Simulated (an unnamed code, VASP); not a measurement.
# BN (Qingsongite): VASP beside the unnamed code, part 2 of 2

One calculation is typed for both programs; each brings its own data sets and cutoff. How far apart do they land?

VASP 6.6.1 and the unnamed code.

So far. Step 3 (unnamed code: single point, PBE): The run ends at a pressure of 3.03 GPa.

### 5. VASP: band structure, PBE (continued)

Level of this step: PBE; plane waves and PAW (B, N) (VASP).

Numbers of over 12 decimals in the logs are rounded to 6 here.

Parts of OUTCAR (step 5):

```text
  Total        1.5044201      1.4725101      0.9758140     -0.4715163      0.4121529     -0.0526985
  in kB      204.0867451    199.7578961    132.3770560    -63.9649900     55.9118687     -7.1489827
  external PRESSURE =     178.7405657 kB  Pullay stress =       0.0000000 kB

 POSITION                                       TOTAL-FORCE (eV/Angst)
 -----------------------------------------------------------------------------------
      1.76066      1.77135      3.53196        -0.743894      0.962886      4.845941
      0.86307      0.90942      1.04450         0.743894     -0.962886     -4.845941
 -----------------------------------------------------------------------------------
    total drift:                                0.000023     -0.000006     -0.000097

  FREE ENERGIE OF THE ION-ELECTRON SYSTEM (eV)
  ---------------------------------------------------
  free  energy   TOTEN  =       -16.8558659496 eV

  energy  without entropy=      -16.8558659495  energy(sigma->0) =      -16.85586595

[... 1 part as in an earlier step ...]

[... 2 further parts left out ...]
[key lines of the parts left out:]
E-fermi :   9.5662
```

The run ends at a pressure of 17.87 GPa, with forces up to 5.0 eV/Å.

### 6. The unnamed code: band structure, PBE

The same cell, functional, mesh and smearing now go to the unnamed code, which takes its cutoff from its data sets.

The cell comes out of the VASP series on this material, whose earlier steps may have relaxed, scaled or displaced it; both programs get it as it stands.

input.yaml

```yaml
crystal:
  lattice:
    - [0.0, 1.8075, 1.8075]
    - [1.8075, 0.0, 1.8075]
    - [1.8075, 1.8075, 0.0]
  atoms:
    - { symbol: B, position: [-0.020013, -0.02593, 1.4e-05] }
    - { symbol: "N", position: [0.301756, 0.276113, 0.201382] }
hamiltonian:
  xc: pbe
  pseudopotentials: { kind: paw }
kpoints:
  mp_grid: { grid: [11, 11, 11] }
  band_path:
    path:
      - [0.0, 0.0, 0.0]
      - [0.16667, 0.0, 0.16667]
      - [0.33333, 0.0, 0.33333]
      - [0.5, 0.0, 0.5]
      - [0.5, 0.08333, 0.58333]
      - [0.5, 0.18333, 0.68333]
      - [0.5, 0.25, 0.75]
      - [0.45, 0.3, 0.75]
      - [0.40833, 0.34167, 0.75]
      - [0.35, 0.35, 0.7]
      - [0.225, 0.225, 0.45]
      - [0.075, 0.075, 0.15]
      - [0.03333, 0.03333, 0.03333]
      - [0.23333, 0.23333, 0.23333]
      - [0.4, 0.4, 0.4]
      - [0.51667, 0.46667, 0.51667]
      - [0.55833, 0.38333, 0.55833]
      - [0.60833, 0.28333, 0.60833]
      - [0.60833, 0.25, 0.64167]
      - [0.55833, 0.25, 0.69167]
      - [0.51667, 0.25, 0.73333]
      - [0.5, 0.3, 0.7]
      - [0.5, 0.38333, 0.61667]
      - [0.5, 0.48333, 0.51667]
      - [0.475, 0.475, 0.55]
      - [0.425, 0.425, 0.65]
      - [0.38333, 0.38333, 0.73333]
      - [0.59167, 0.18333, 0.59167]
      - [0.55, 0.1, 0.55]
      - [0.5, 0.0, 0.5]
    npoints: 1
scf:
  occupations: { method: fermi_dirac, width: 0.05 }
  n_extra_bands: 7
output:
  forces: true
  stress: true
  eigenvalues: true
```

Run with:

```
> dft run input.yaml --threads 2 --pin off --max-ram 4608MiB --backend cpu --events-out ev --progress --plain --runs-dir out
```

The log of the run:

```text
[...]
Crystal: 2 atoms, lattice volume = 11.810 Å³
Basis set: ecut = 420 eV, 259 PW (Γ), exchange–correlation on 36×36×36 points (8 copies of the dense FFT grid, shifted against one another)
Bands: 11, of which v1, the nominal top of the filled ones, is band 4 counted from 1 (3 counted from 0)
Symmetry: 1 space group operations
[...]
k-points: 666 of 1331 (time reversal used)
[...]
--- Band table (eV; the first three rows and the last of 666) ---
  k-point 0: bands = [-9.0887, 8.7956, 11.5502, 12.4586, 19.3227, 19.4277, 21.5485, 22.4451, ... 3 higher]
  k-point 1: bands = [-8.8868, 8.6443, 10.5554, 12.1388, 19.0513, 20.3297, 21.9473, 22.7919, ... 3 higher]
  k-point 2: bands = [-8.2907, 7.9861, 8.4033, 11.7152, 18.9819, 21.1728, 23.0624, 23.6226, ... 3 higher]
  k-point 665: bands = [-4.9186, 0.3051, 8.3099, 9.8131, 20.0438, 21.1521, 25.5150, 27.1903, ... 3 higher]
[key lines of the parts left out:]
SCF converged after 6 iterations
Free energy (F): -541.685421 eV
Fermi energy:    13.778186 eV
P = ⅓ Tr σ = 17.7059 GPa (177.059 kbar)
```

The job ended after 9.6 s (2 threads of Arm Neoverse N1, shared host; peak memory 0.38 GiB).

### 7. Differences

Both answers:

```csv
quantity,unnamed code,VASP,difference
pressure (GPa),17.71,17.87,-0.17
gap over the path points (eV),2.600,2.584,+0.016
```

Forces (eV/Å; atoms numbered as in POSCAR):

```csv
atom,"unnamed code x, y, z","VASP x, y, z"
B1,"-0.739, 0.957, 4.817","-0.744, 0.963, 4.846"
N2,"0.739, -0.957, -4.817","0.744, -0.963, -4.846"
```

Levels at points of the path, from each program's valence-band top (eV; 3 filled, then empty):

| k (reciprocal lattice) | unnamed code | VASP |
| --- | --- | --- |
| 0.000 0.000 0.000 | -3.66 -0.91 0.00 6.86 6.97 9.09 | -3.66 -0.91 0.00 6.85 6.96 9.11 |
| 0.167 0.000 0.167 | -5.17 -2.76 -1.75 5.98 8.58 10.54 | -5.17 -2.76 -1.75 5.97 8.57 10.55 |
| 0.333 0.000 0.333 | -8.11 -5.10 -4.57 3.90 7.56 14.73 | -8.11 -5.10 -4.57 3.88 7.54 14.73 |
| 0.500 0.000 0.500 | -10.43 -6.03 -5.70 2.60 6.75 17.55 | -10.43 -6.03 -5.70 2.58 6.73 17.55 |
| 0.500 0.083 0.583 | -10.27 -6.52 -6.11 3.59 7.50 17.08 | -10.27 -6.52 -6.12 3.57 7.49 17.08 |
| 0.500 0.183 0.683 | -9.70 -7.75 -6.99 6.29 9.75 14.51 | -9.70 -7.75 -6.99 6.28 9.74 14.52 |
| 0.500 0.250 0.750 | -9.20 -8.57 -7.16 7.54 11.08 13.29 | -9.20 -8.58 -7.17 7.54 11.08 13.30 |
| 0.450 0.300 0.750 | -9.05 -8.07 -7.67 6.55 11.94 12.72 | -9.06 -8.07 -7.67 6.54 11.94 12.72 |
| 0.408 0.342 0.750 | -9.27 -8.17 -6.97 5.42 11.85 13.72 | -9.27 -8.18 -6.96 5.42 11.84 13.73 |
| 0.350 0.350 0.700 | -9.11 -8.50 -6.43 5.52 12.51 13.59 | -9.12 -8.51 -6.43 5.51 12.51 13.60 |

The forces differ by 17 meV/Å r.m.s., which is 0.6 % of the r.m.s. force of 2.88 eV/Å (both taken over all components). Among the levels compared (up to four filled and three empty ones at each point), filled levels agree within 7 meV and empty ones within 20 meV. The unnamed code's pressure holds a Pulay correction of 1.03 GPa; VASP's holds none.

### 8. What came out

```json
{
  "difference in gap on the k mesh (single point, PBE)": "0.012 eV",
  "difference in gap over the path points (band structure, PBE)": "0.016 eV"
}
```

The difference in gap over the path points is 0.016 eV (band structure, PBE), within the 0.08 eV picked in this series as the mark of a large difference. 1 further run on this material is not shown. How closely two codes agree says nothing of how well the functional describes the real material.

[Lines on the potential files, build, host, timing and source positions are cut from VASP's logs without a mark.]

[Logs are printed without paths, hosts, clocks, repeated set-up lines and the standing remarks that a program may print on its own settings, such as how far it seeks lower states.]

[Hosts, paths, dates, database ids (printed as entryN), source tags and the programs' standing remarks are cut or masked in the printed files.]
